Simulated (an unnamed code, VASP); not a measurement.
**Cross-check of C (amorphous carbon) between VASP and the unnamed code**

Aim: how closely do two programs agree when they are given the same cell, functional and k mesh? The cell is taken from a series of runs on this material, whose earlier steps may have relaxed, scaled, displaced or heated it; both programs get it as it stands.

Main program and level: unnamed code; plane waves, with VASP 6.6.1 beside it; PBE.

## Step 1: Set-up

The cell holds 111 atoms: 111 C. Its edges and angles: a = 8.867 Å, b = 8.867 Å, c = 8.867 Å, α = 90.0°, β = 90.0°, γ = 90.0°. As first built, before any earlier steps moved the atoms or strained the cell (in the runner's words): 111 atoms (111 C) placed at random at 3.18 g/cm^3, melted at 6000 K for 10 ps at fixed volume with the Tersoff potential (Tersoff, Phys. Rev. B 39, 5566 (1989)). Quenched from 6000 K to 300 K at 100 K/ps and fixed volume, annealed at 1500 K for 20 ps, held 5 ps.

## Step 2: VASP: single point, PBE

A single point takes one fixed geometry, so differences don't come from the geometry; what else differs is listed under the comparison.

Lines of VASP's logs that name or quote its potential files are left out.

File INCAR:

```
SYSTEM = C
PREC = Accurate
ENCUT = 600
EDIFF = 1E-06
NELM = 120
ISMEAR = 0
SIGMA = 0.025
LREAL = Auto
ALGO = Normal
GGA = PE
NBANDS = 304
LORBIT = 11
LWAVE = .FALSE.
LCHARG = .FALSE.
ISIF = 2
LASPH = .TRUE.
GGA_COMPAT = .FALSE.
KPAR = 8
```

File POSCAR:

```
C
1.0
    8.8666000000      0.0000000000      0.0000000000
    0.0000000000      8.8666000000      0.0000000000
    0.0000000000      0.0000000000      8.8666000000
C
111
Direct
    0.7986700000      0.4188200000      0.3737400000
    0.9141800000      0.6751900000      0.3248900000
    0.5507400000      0.9475400000      0.3168100000
    0.7337600000      0.1287700000      0.1914300000
    0.1650500000      0.4459500000      0.2602400000
    0.0651500000      0.1539200000      0.6128500000
    0.9359200000      0.9458900000      0.7192200000
    0.2333800000      0.6032800000      0.0167400000
    0.1416700000      0.0697300000      0.8668200000
    0.7426200000      0.4412000000      0.8978000000
    0.6089900000      0.1003600000      0.3071000000
    0.4830400000      0.4528100000      0.4212500000
    0.6363700000      0.3590400000      0.4148300000
    0.8155800000      0.9441800000      0.9735300000
    0.4382400000      0.3988200000      0.9323200000
    0.0504200000      0.0620000000      0.0078300000
    0.9459100000      0.3674600000      0.4624100000
    0.9150600000      0.2192100000      0.5448700000
    0.5127400000      0.2976900000      0.8249500000
    0.5178600000      0.4801300000      0.1529600000
    0.1801200000      0.7691600000      0.5366300000
    0.7547000000      0.9817400000      0.5139500000
    0.4438700000      0.0970000000      0.0478700000
    0.1634900000      0.5599900000      0.8577900000
    0.7721600000      0.4233100000      0.7258100000
    0.8007300000      0.7843200000      0.9198200000
    0.1339800000      0.0610400000      0.3163200000
    0.6549600000      0.0424300000      0.6456900000
    0.8387300000      0.1103100000      0.4437900000
    0.3407400000      0.8358900000      0.5097400000
[... 75 atom lines left out ...]
    0.0596400000      0.0491500000      0.7257900000
    0.6741400000      0.5137300000      0.6273500000
    0.6562400000      0.5655400000      0.9678300000
    0.5562400000      0.3310800000      0.1643100000
    0.5530800000      0.8214400000      0.7768000000
    0.8140200000      0.3936600000      0.2094000000
```

File KPOINTS:

```
Automatic mesh
0
Gamma
2 2 2
0 0 0
```

PAW data sets: C (PBE family, release 64).

Started as:

```
mpirun -np 16 vasp_std
```

Numbers of over 12 decimals in the logs are rounded to 6 here.

The log of the run:

```text
[banner, memory and clock lines left out]
running   16 mpi-ranks, on    1 nodes
[...]
|                                                                             |
|           W    W    AA    RRRRR   N    N  II  N    N   GGGG   !!!           |
|           W    W   A  A   R    R  NN   N  II  NN   N  G    G  !!!           |
|           W    W  A    A  R    R  N N  N  II  N N  N  G       !!!           |
|           W WW W  AAAAAA  RRRRR   N  N N  II  N  N N  G  GGG   !            |
|           WW  WW  A    A  R   R   N   NN  II  N   NN  G    G                |
|           W    W  A    A  R    R  N    N  II  N    N   GGGG   !!!           |
|                                                                             |
|     For optimal performance we recommend to set                             |
|       NCORE = 2 up to number-of-cores-per-socket                            |
|     NCORE specifies how many cores store one orbital (NPAR=cpu/NCORE).      |
|     This setting can greatly improve the performance of VASP for DFT.       |
|     The default, NCORE=1 might be grossly inefficient on modern             |
|     multi-core architectures or massively parallel machines. Do your        |
|     Unfortunately you need to use the default for GW and RPA                |
|     calculations (for HF NCORE is supported but not extensively tested      |
|     yet).                                                                   |
|                                                                             |

 LDA part: xc-table for (Slater+PW92), standard interpolation
 POSCAR, INCAR and KPOINTS ok, starting setup
[...]
entering main loop
       N       E                     dE             d eps       ncg     rms          rms(c)
DAV:   1     0.167872397297E+04    0.16787E+04   -0.25595E+05  4864   0.160E+03
DAV:   2    -0.799453679074E+03   -0.24782E+04   -0.23390E+04  5840   0.304E+02
DAV:   3    -0.954412785466E+03   -0.15496E+03   -0.15005E+03  5904   0.690E+01
DAV:   4    -0.958219628962E+03   -0.38068E+01   -0.37763E+01  5992   0.106E+01
[...]
DAV:  17    -0.914381313851E+03   -0.30573E-04   -0.84551E-05  5608   0.185E-02    0.198E-02
DAV:  18    -0.914381324222E+03   -0.10371E-04   -0.34579E-05  5600   0.114E-02    0.894E-03
DAV:  19    -0.914381324761E+03   -0.53865E-06   -0.92361E-06  5352   0.575E-03
   1 F= -.91438132E+03 E0= -.91437991E+03  d E =-.283483E-02
```

Hardware: 16 MPI ranks of AMD EPYC 7R43 (Zen 3), shared host.

From OUTCAR (step 2):

```text
  FREE ENERGIE OF THE ION-ELECTRON SYSTEM (eV)
  ---------------------------------------------------
  free  energy   TOTEN  =      -914.3813247608 eV

  energy  without entropy=     -914.3784899262  energy(sigma->0) =     -914.37990734
```

The run ends at a pressure of 18.51 GPa, with forces up to 5.2 eV/Å.

## Step 3: unnamed code: single point, PBE

The unnamed code runs on its default PAW (the set named soft_2) files.

The same cell, functional, mesh and smearing now go to the unnamed code, which takes its cutoff from its data sets.

File input.yaml:

```yaml
crystal:
  lattice:
    - [8.8666, 0.0, 0.0]
    - [0.0, 8.8666, 0.0]
    - [0.0, 0.0, 8.8666]
  atoms:
    - { symbol: C, position: [0.79867, 0.41882, 0.37374] }
    - { symbol: C, position: [0.91418, 0.67519, 0.32489] }
    - { symbol: C, position: [0.55074, 0.94754, 0.31681] }
    - { symbol: C, position: [0.73376, 0.12877, 0.19143] }
    - { symbol: C, position: [0.16505, 0.44595, 0.26024] }
    - { symbol: C, position: [0.06515, 0.15392, 0.61285] }
    - { symbol: C, position: [0.93592, 0.94589, 0.71922] }
    - { symbol: C, position: [0.23338, 0.60328, 0.01674] }
    - { symbol: C, position: [0.14167, 0.06973, 0.86682] }
    - { symbol: C, position: [0.74262, 0.4412, 0.8978] }
    - { symbol: C, position: [0.60899, 0.10036, 0.3071] }
    - { symbol: C, position: [0.48304, 0.45281, 0.42125] }
    - { symbol: C, position: [0.63637, 0.35904, 0.41483] }
    - { symbol: C, position: [0.81558, 0.94418, 0.97353] }
    - { symbol: C, position: [0.43824, 0.39882, 0.93232] }
    - { symbol: C, position: [0.05042, 0.062, 0.00783] }
    - { symbol: C, position: [0.94591, 0.36746, 0.46241] }
    - { symbol: C, position: [0.91506, 0.21921, 0.54487] }
    - { symbol: C, position: [0.51274, 0.29769, 0.82495] }
    - { symbol: C, position: [0.51786, 0.48013, 0.15296] }
    - { symbol: C, position: [0.18012, 0.76916, 0.53663] }
    - { symbol: C, position: [0.7547, 0.98174, 0.51395] }
    - { symbol: C, position: [0.44387, 0.097, 0.04787] }
    - { symbol: C, position: [0.16349, 0.55999, 0.85779] }
    - { symbol: C, position: [0.77216, 0.42331, 0.72581] }
    - { symbol: C, position: [0.80073, 0.78432, 0.91982] }
    - { symbol: C, position: [0.13398, 0.06104, 0.31632] }
    - { symbol: C, position: [0.65496, 0.04243, 0.64569] }
    - { symbol: C, position: [0.83873, 0.11031, 0.44379] }
    - { symbol: C, position: [0.34074, 0.83589, 0.50974] }
[... 75 atom lines left out ...]
    - { symbol: C, position: [0.05964, 0.04915, 0.72579] }
    - { symbol: C, position: [0.67414, 0.51373, 0.62735] }
    - { symbol: C, position: [0.65624, 0.56554, 0.96783] }
    - { symbol: C, position: [0.55624, 0.33108, 0.16431] }
    - { symbol: C, position: [0.55308, 0.82144, 0.7768] }
    - { symbol: C, position: [0.81402, 0.39366, 0.2094] }
kpoints:
  mp_grid: { grid: [2, 2, 2] }
hamiltonian:
  xc: pbe
scf:
  occupations: { method: gaussian, width: 0.025 }
output:
  forces: true
  stress: true
  populations: true
  dos:
    method: { smearing: { sigma: 0.08 } }
    de: 0.1
    projected: { site_lists: { C: [C] } }
  eigenvalues: true
  write_density: true
  write_potential: true
  volumetric_format: npy
```

Started as:

```
dft run input.yaml --threads 4 --pin off --max-ram 8192MiB --backend cpu --events-out ev --progress --plain --runs-dir out
```

The log of the run:

```text
Engine: dft, aarch64-unknown-linux-gnu
Pseudopotentials: kind: paw
Pseudopotential: C, paw, valence charge 4, recommended cutoff 420 eV (normal), C.paw
Functional definition: PBE
  parameter kappa = 0.804
  parameter beta = 0.066725
  exchange = pbe_x(kappa = kappa, mu = beta*pi^2/3)
  correlation = pbe_c(beta = beta)
Crystal: 111 atoms, lattice volume = 697.062 Å³
Basis set: ecut = 420 eV, 13613 PW (Γ), exchange–correlation on 120×120×120 points (8 copies of the dense FFT grid, shifted against one another)
Bands: 333, of which v1, the nominal top of the filled ones, is band 222 counted from 1 (221 counted from 0)
Symmetry: 1 space group operations
Space group: P1 (ITA 1), of the structure as read, at distance tolerance 8.9e-5 Å
k-points: 8
Non-local potential: C, projectors of the file, l = 0: 2, l = 1: 2, l = 2: 1
PAW form: soft (Blöchl's): semilocal exchange-correlation on the pseudo side does not see the compensation charge
PAW one-centre angular grid: C, 110 points (default); XC on 64 Gauss nodes
Initial density: superposition of atomic densities (neutral atoms: chi_scale 0, normalization atom), corrected by the library's trained network
Initial wavefunctions: pseudopotential atomic-orbital guess
Functional: x = pbe(κ = 0.804, μ = 0.219515), c = pbe(β = 0.066725)
SCF iter   1: F=—  HF=-27745.170248 eV  |F-HF|=—  |Δ(HF+E_count)|=         —  Δρ=1.72e-2  dr2=3.39e0  ethr=1.77e-3  ⟨swp⟩=6.1  Hψ=10997  notcnv=0  defer=640
preconditioner: auto → Kerker (q_TF=auto, 2.531 Å⁻¹)  [metal: Δε(μ)=0.048 eV  Ē_g=15.477 eV  σ=0.025 eV  W_gap=0.50  n_scr=178 (ndim 8)  ℏωp=29.6 eV  f_vac=0.001  D(μ)=16.82/eV (n_scr^D=92)]
SCF iter   2: F=—  HF=-27744.842641 eV  |F-HF|=—  |Δ(HF+E_count)|=   3.28e-1  Δρ=9.25e-3  dr2=1.32e0  ethr=7.63e-4  ⟨swp⟩=1.0  Hψ=3064  notcnv=0  defer=706
SCF iter   3: F=—  HF=-27744.631909 eV  |F-HF|=—  |Δ(HF+E_count)|=   2.11e-1  Δρ=2.06e-3  dr2=1.05e-1  ethr=2.98e-4  ⟨swp⟩=3.0  Hψ=3291  notcnv=0  defer=747
preconditioner: auto → Resta (q_TF=auto, 2.531 Å⁻¹)  ε∞=4.7  [insulator: Δε(μ)=0.033 eV  Ē_g=15.482 eV  σ=0.025 eV  W_gap=0.65  n_scr=178 (ndim 8)  ℏωp=29.6 eV  f_vac=0.001  D(μ)=9.52/eV (n_scr^D=32)  ε∞_Penn≈4.7]
SCF iter   4: F=—  HF=-27744.612385 eV  |F-HF|=—  |Δ(HF+E_count)|=   1.95e-2  Δρ=8.10e-4  dr2=5.56e-3  ethr=2.36e-5  ⟨swp⟩=2.1  Hψ=2837  notcnv=0  defer=820
SCF iter   5: F=—  HF=-27744.611736 eV  |F-HF|=—  |Δ(HF+E_count)|=   6.49e-4  Δρ=2.27e-4  dr2=5.82e-4  ethr=1.25e-6  ⟨swp⟩=2.0  Hψ=2859  notcnv=0  defer=820
SCF iter   6: F=—  HF=-27744.611744 eV  |F-HF|=—  |Δ(HF+E_count)|=   7.74e-6  Δρ=5.40e-5  dr2=2.09e-5  ethr=1.31e-7  ⟨swp⟩=2.4  Hψ=3180  notcnv=0  defer=820
SCF iter   7: F=—  HF=-27744.611356 eV  |F-HF|=—  |Δ(HF+E_count)|=   3.87e-4  Δρ=1.33e-5  dr2=1.68e-6  ethr=4.70e-9  ⟨swp⟩=2.4  Hψ=4141  notcnv=0  defer=820
SCF iter   8: F=-27744.611357 eV  HF=-27744.611357 eV  |F-HF|=2.63e-9  |Δ(HF+E_count)|=   4.45e-7  Δρ=3.22e-6  dr2=9.12e-8  ethr=2.25e-11  ⟨swp⟩=17.4  Hψ=24183  notcnv=0
SCF 1 converged in 8 iterations: F = -27744.611357 eV  dr2 = 9.12e-8
  greatest PAW one-centre occupation: 0.694 electrons in one spin orbital (limit 2), on the C atom at site 59 (counted from 0), in its partial waves of l = 0
SCF converged after 8 iterations
Free energy (F): -27744.611357 eV
Harris-Foulkes:  -27744.611357 eV  (|F-HF|=2.63e-9)
Internal energy: -27744.608514 eV  (E = F + TS)
E sigma→0 (E₀):  -27744.609936 eV
Entropy (-TS):   -0.002843 eV (-0.026 meV/atom)
Fermi energy:    12.305272 eV
--- Per-component energies (eV) ---
  E_band       = 1188.221520
  E_kinetic    = 10199.709724
  E_local      = -9577.506937  (includes V_loc(G=0)·N_el)
  E_nonlocal   = 3018.839471
  E_hartree    = 2476.517610
  E_xc         = -5377.494943
  E_vxc        = -6670.982871  (∫ρ·V_xc dr)
  E_paw        = -11010.905931  (= ΣΔE_a)
  E_vpaw       = -734.877380  (= ΣTr[D̂ρ^β])
  E_aug_tail   = 0.000817  (compensation charges beyond the density's cutoff)
  E_ewald      = -17473.768327
  E_smearing   = -0.002843  (= −TS)
  E_closure    = -0.000000  (closes the sum)
  Σ components = -27744.611357   (vs F -27744.611357, Δ=0.00e0)
--- Forces (eV/Å), atoms counted from 1 ---
  atom   1  C     -1.45262591    -0.41997583     0.48421219
  atom   2  C      0.06824827    -0.54537518     1.12535787
  atom   3  C      0.08520500     1.07987318    -1.19697802
  atom   4  C     -1.17486345    -1.23705155     1.57275258
  atom   5  C     -1.26122466     0.46227913    -0.48764568
  atom   6  C      0.47377917     0.44029528     0.37206447
  atom   7  C      2.55849746    -1.74273957    -0.10852633
  atom   8  C     -1.74847672    -0.61982908    -0.90042978
  atom   9  C      0.92548242     2.03364824     0.90819622
  atom  10  C     -0.10717912    -1.47537591    -0.51029901
  atom  11  C     -1.07278835     2.27570197     1.94486675
  atom  12  C      1.81144779    -0.81419496     0.27637161
[...]
k-point 7: bands = [... 218 lower, 11.9676, 12.0998, 12.2300, 12.2571, 12.3979, 12.4339, 12.5014, 12.5416, ... 107 higher]
--- Löwdin populations: 111 sites ---
  site symbol       q [e]
     0      C      3.9832
     1      C      4.0148
     2      C      3.9913
     3      C      3.9745
     4      C      3.9345
     5      C      3.9995
     6      C      3.9794
     7      C      3.9876
     8      C      3.9694
     9      C      3.9396
    10      C      3.9514
    11      C      3.9753
    12      C      4.0164
    13      C      3.9658
    14      C      4.0918
    15      C      3.9495
    16      C      3.9390
    17      C      3.9584
    18      C      3.9848
    19      C      3.9646
    20      C      3.9652
    21      C      3.9714
    22      C      3.9792
    23      C      3.9670
[...]
103      C      3.9770
   104      C      3.9885
   105      C      3.9727
   106      C      3.9838
   107      C      3.9800
   108      C      3.9893
   109      C      4.0293
   110      C      4.0214
  spilling = 0.006036 (of n_electrons = 444.000000)
```

It took 99 s on 4 threads of Arm Neoverse V1, shared host.

Reading the cycles: dr2 is the Hartree energy of the density residual (eV), the measure of convergence; HF is the Harris–Foulkes estimate of the energy, which meets the free energy F at convergence.

## Step 4: Side by side

Known differences besides the potentials themselves: the cutoff is 420 eV in the unnamed code and 600 eV in VASP (PREC = Accurate, projectors in real space). Total energies have different zeros and are not compared.

Compared:

```csv
quantity,unnamed code,VASP,difference
pressure (GPa),18.46,18.51,-0.05
```

Forces on 10 of the 111 atoms, those with the largest forces and the largest differences (eV/Å; atoms numbered as in POSCAR):

```csv
atom,"unnamed code x, y, z","VASP x, y, z"
C3,"0.085, 1.080, -1.197","0.049, 1.074, -1.214"
C16,"-0.518, 3.834, 1.705","-0.516, 3.818, 1.694"
C43,"3.271, -1.608, 0.961","3.288, -1.618, 0.977"
C55,"4.078, -0.749, 2.840","4.076, -0.748, 2.853"
C60,"0.764, 3.663, -3.517","0.761, 3.684, -3.518"
C72,"-3.847, 0.049, 2.241","-3.857, 0.048, 2.232"
C83,"3.524, -3.259, 0.312","3.547, -3.272, 0.338"
C84,"-1.542, 3.320, -2.448","-1.535, 3.324, -2.427"
C92,"2.473, 0.224, -2.537","2.500, 0.203, -2.563"
C104,"-0.602, 0.306, -1.497","-0.584, 0.268, -1.505"
```

The forces differ by 13 meV/Å r.m.s., which is 0.9 % of the r.m.s. force of 1.440 eV/Å (both taken over all components).

## Step 5: Results

```yaml
r_m_s_force_difference_single_point_pbe: 0.90 % of the r.m.s. force
```

**Reading.** The r.m.s. force difference is 0.90 % of the r.m.s. force (single point, PBE), within the 3 % picked in this series as the mark of a large difference. Such differences can come from data sets, numerical settings and the points named under the comparisons, not from the functional's error against experiment.

[Lines on the potential files, build, host, timing and source positions are cut from VASP's logs without a mark.]

[Logs are printed without paths, hosts, clocks, repeated set-up lines and the standing remarks that a program may print on its own settings, such as how far it seeks lower states.]

[Hosts, paths, dates, database ids (printed as entryN), source tags and the programs' standing remarks are cut or masked in the printed files.]

[VASP runs that did not converge can be left out without a line of their own.]
